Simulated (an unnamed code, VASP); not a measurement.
# K27Br28 (start site: Br_i (8-fold void)) in two plane-wave programs, part 2 of 2

One calculation is typed for both programs; each brings its own data sets. How far apart do they land? Of the first pair: The structure shown is the start of the unnamed-code relaxation below; VASP solves that cell, so the two are compared at the walk's first step.

VASP 6.6.1 and the unnamed code.

So far. Step 3 (VASP: single point, HSE06, start cell, pair 1): The run ends at a pressure of 0.94 GPa, with forces up to 0.13 eV/Å.

### Step 6. VASP: single point, HSE06, relaxed atoms in a fixed cell, pair 2

Level of this step: HSE06; plane waves and PAW (K_sv, Br) (VASP).

The same cell, functional, mesh and smearing now go to VASP, with its own data sets.

The run reads the wave functions of an earlier VASP run, which isn't shown here.

Input file INCAR:

```
SYSTEM = K27Br28
PREC = Accurate
ENCUT = 400
EDIFF = 1E-06
NELM = 100
ISMEAR = -1
SIGMA = 0.01
LREAL = Auto
ALGO = Normal
LHFCALC = .TRUE.
AEXX = 0.25
GGA = PE
HFSCREEN = 0.208
LASPH = .TRUE.
NELECT = 438
NBANDS = 257
PRECFOCK = Fast
LORBIT = 11
LWAVE = .FALSE.
LCHARG = .FALSE.
ISIF = 2
```

Input file POSCAR:

```
K27Br28
1.0
    0.0000000000      9.8248977300      9.8248977300
    9.8248977300      0.0000000000      9.8248977300
    9.8248977300      9.8248977300      0.0000000000
K Br
27 28
Direct
    0.9891311794      0.0085163812      0.0082475076
    0.0034380427      0.9995225184      0.3307989529
    0.9945625166      0.0015994483      0.6616284385
    0.9906754579      0.3277951505      0.0067194361
    0.9970123654      0.3294852570      0.3367690915
    0.9978882069      0.3348203159      0.6649298223
    0.9475212377      0.6670673796      0.0499163975
    0.9968260831      0.6695037203      0.3370094564
    0.9944807925      0.6755769216      0.6615387992
    0.3324559696      0.0002579766      0.9994958530
    0.3335208263      0.0059233134      0.3275207166
    0.3412825383      0.0085759369      0.6561421077
    0.3360550869      0.3339563826      0.0031358693
    0.3268684667      0.3364374123      0.3336662818
    0.3395710547      0.3279025602      0.6578714659
    0.3356104612      0.6605394982      0.0026643744
    0.3333197080      0.6659511833      0.3276213268
    0.3827050809      0.6672984480      0.6145630943
    0.6604556214      0.0059428543      0.0006131800
    0.6652466996      0.0104604175      0.3323062461
    0.6637879349      0.9994891428      0.6705622024
    0.6665726593      0.3364529185      0.9938940259
    0.6650830135      0.3253346176      0.3322039976
    0.6696855892      0.3295432776      0.6640387675
    0.6606017075      0.6659259693      0.0003629616
    0.6651299098      0.6675844098      0.3322064097
    0.6699408091      0.6694883302      0.6638793172
    0.1659142901      0.1714739839      0.1618563523
    0.1648254157      0.1641951076      0.5020702450
    0.1651518360      0.1674323644      0.8322325480
    0.1565413970      0.5047974339      0.1667729957
    0.1644578879      0.5018780499      0.5026541545
    0.1651595993      0.4895286527      0.8326375125
    0.1655032694      0.8336555403      0.1623643087
    0.1737810696      0.8307854916      0.4977236950
    0.1650695206      0.8523967776      0.8318370054
    0.4985310993      0.1725313930      0.1656126810
    0.4994617020      0.1683942320      0.4980511689
    0.4948143212      0.1714747448      0.8330016624
    0.4981653417      0.4969115267      0.1651996795
    0.5086773639      0.4893102235      0.4886191422
    0.4996405983      0.5048490095      0.8235598408
    0.4998798399      0.8329608529      0.1669091078
    0.5088743339      0.8457370252      0.4885674843
    0.4953201058      0.8336389174      0.8325739125
    0.8308959144      0.1683526223      0.1665100875
    0.8320576440      0.1629910701      0.4991016343
    0.8349834411      0.1642237945      0.8318537482
    0.8215039634      0.4892116479      0.1758064052
    0.8304791054      0.5023090691      0.4975076915
    0.8355853293      0.5018596208      0.8314968472
    0.8215867878      0.8457057854      0.1758590053
    0.8319385847      0.8390969881      0.4990117427
    0.8307077154      0.8307537117      0.8408223854
    0.1651495003      0.6713853099      0.8322830346
```

Input file KPOINTS:

```
Automatic mesh
0
Gamma
1 1 1
0 0 0
```

Potentials, in the order of the species: K_sv and Br (PBE family, release 64).

The run is started by

```bash
$ export OMP_NUM_THREADS=3
$ mpirun -np 1 vasp_gam
```

What it wrote:

```text
[... set-up lines as in an earlier step ...]
 entering main loop
       N       E                     dE             d eps       ncg     rms          rms(c)
DAV:   1    -0.193594042288E+03   -0.19359E+03   -0.49424E+00   564   0.535E+00    0.571E+00
DAV:   2    -0.193658701396E+03   -0.64659E-01   -0.31985E-01   676   0.827E-01    0.398E+00
DAV:   3    -0.193649123269E+03    0.95781E-02   -0.23332E-02   620   0.295E-01    0.223E+00
DAV:   4    -0.193646751070E+03    0.23722E-02   -0.74163E-03   668   0.157E-01    0.124E+00
[...]
DAV:  12    -0.193645898191E+03    0.13381E-05   -0.15106E-06   380   0.355E-03    0.192E-02
DAV:  13    -0.193645897159E+03    0.10322E-05   -0.11223E-06   364   0.280E-03    0.116E-02
DAV:  14    -0.193645896398E+03    0.76123E-06   -0.71077E-07   364   0.218E-03
   1 F= -.19364590E+03 E0= -.19364590E+03  d E =-.651590E-14
```

Parts of OUTCAR (step 6):

```text
  Total       12.9989065      7.6776416     13.0571825      0.0871005      0.0845066     -1.7155208
  in kB       10.9800240      6.4852139     11.0292491      0.0735728      0.0713818     -1.4490803
  external PRESSURE =       9.4981623 kB  Pullay stress =       0.0000000 kB

 POSITION                                       TOTAL-FORCE (eV/Angst)
 -----------------------------------------------------------------------------------
      0.16470      9.79914      9.80179        -0.002016     -0.001389      0.002468
     13.07027      3.28384      9.85398        -0.002222     -0.001188      0.002646
      6.51615     16.27191      9.78719         0.000547     -0.003042      0.000825
      3.28657      9.79930     12.95384        -0.001899     -0.000440      0.004803
      6.54588     13.10427     13.03270        -0.000819     -0.000604     -0.000617
      9.82244     16.33702     13.09372         0.000790     -0.001935      0.000842
      7.04429      9.79972     15.86317         0.001822     -0.001376      0.001748
      9.88889     13.10480     16.37152        -0.000316     -0.000344      0.000497
     13.13703     16.27022     16.40815        -0.000879      0.000120     -0.000667
      9.82248     13.08629      3.26888         0.000228     -0.000367      0.000152
      3.27605      6.49467      3.33500         0.000320     -0.001756      0.000447
      6.53079      9.79960      3.43732         0.002212     -0.001335     -0.002003
      3.31190      3.33252      6.58279        -0.000898     -0.002652     -0.000631
      6.58370      6.48969      6.51691         0.002294      0.000328     -0.002334
[...]
-----------------------------------------------------------------------------------
    total drift:                                0.003163      0.056409      0.000505

  FREE ENERGIE OF THE ION-ELECTRON SYSTEM (eV)
  ---------------------------------------------------
  free  energy   TOTEN  =      -193.6458963979 eV

  energy  without entropy=     -193.6458963979  energy(sigma->0) =     -193.64589640

[... 1 part as in an earlier step ...]

[... 2 further parts left out ...]
[key lines of the parts left out:]
E-fermi :  -2.0392
```

The run ends at a pressure of 0.95 GPa, with forces up to 0.0099 eV/Å.

### Step 7. Side by side

Compared:

| quantity | unnamed code | VASP | difference |
| --- | --- | --- | --- |
| gap on the k mesh (eV) | 3.038 | 3.040 | -0.002 |

The largest component of a force difference here is 17 meV/Å. A gap on the mesh is an upper bound, since the band edges may lie between its points. The cell carries a charge of +1 e against a uniform background, so its pressure also hangs on how the neutralising background is counted, and in a defect's cell a gap may be the spacing between its levels.

### Step 8. Results

```
r.m.s. force difference (single point, HSE06, start cell, pair 1)                            : 3.1 meV/Å
difference in gap on the k mesh (single point, HSE06, relaxed atoms in a fixed cell, pair 2) : -0.0015 eV
```

**Reading.** The r.m.s. force difference is 3.1 meV/Å (single point, HSE06, start cell, pair 1), within the 12 meV/Å picked in this series as the mark of a large difference. How closely two codes agree says nothing of how well the functional describes the real material.

[Lines on the potential files, build, host, timing and source positions are cut from VASP's logs without a mark.]

[Logs are printed without paths, hosts, clocks, repeated set-up lines and the standing remarks that a program may print on its own settings, such as how far it seeks lower states.]

[Hosts, paths, dates, database ids (printed as entryN), source tags and the programs' standing remarks are cut or masked in the printed files.]

[VASP runs that did not converge can be left out without a line of their own.]
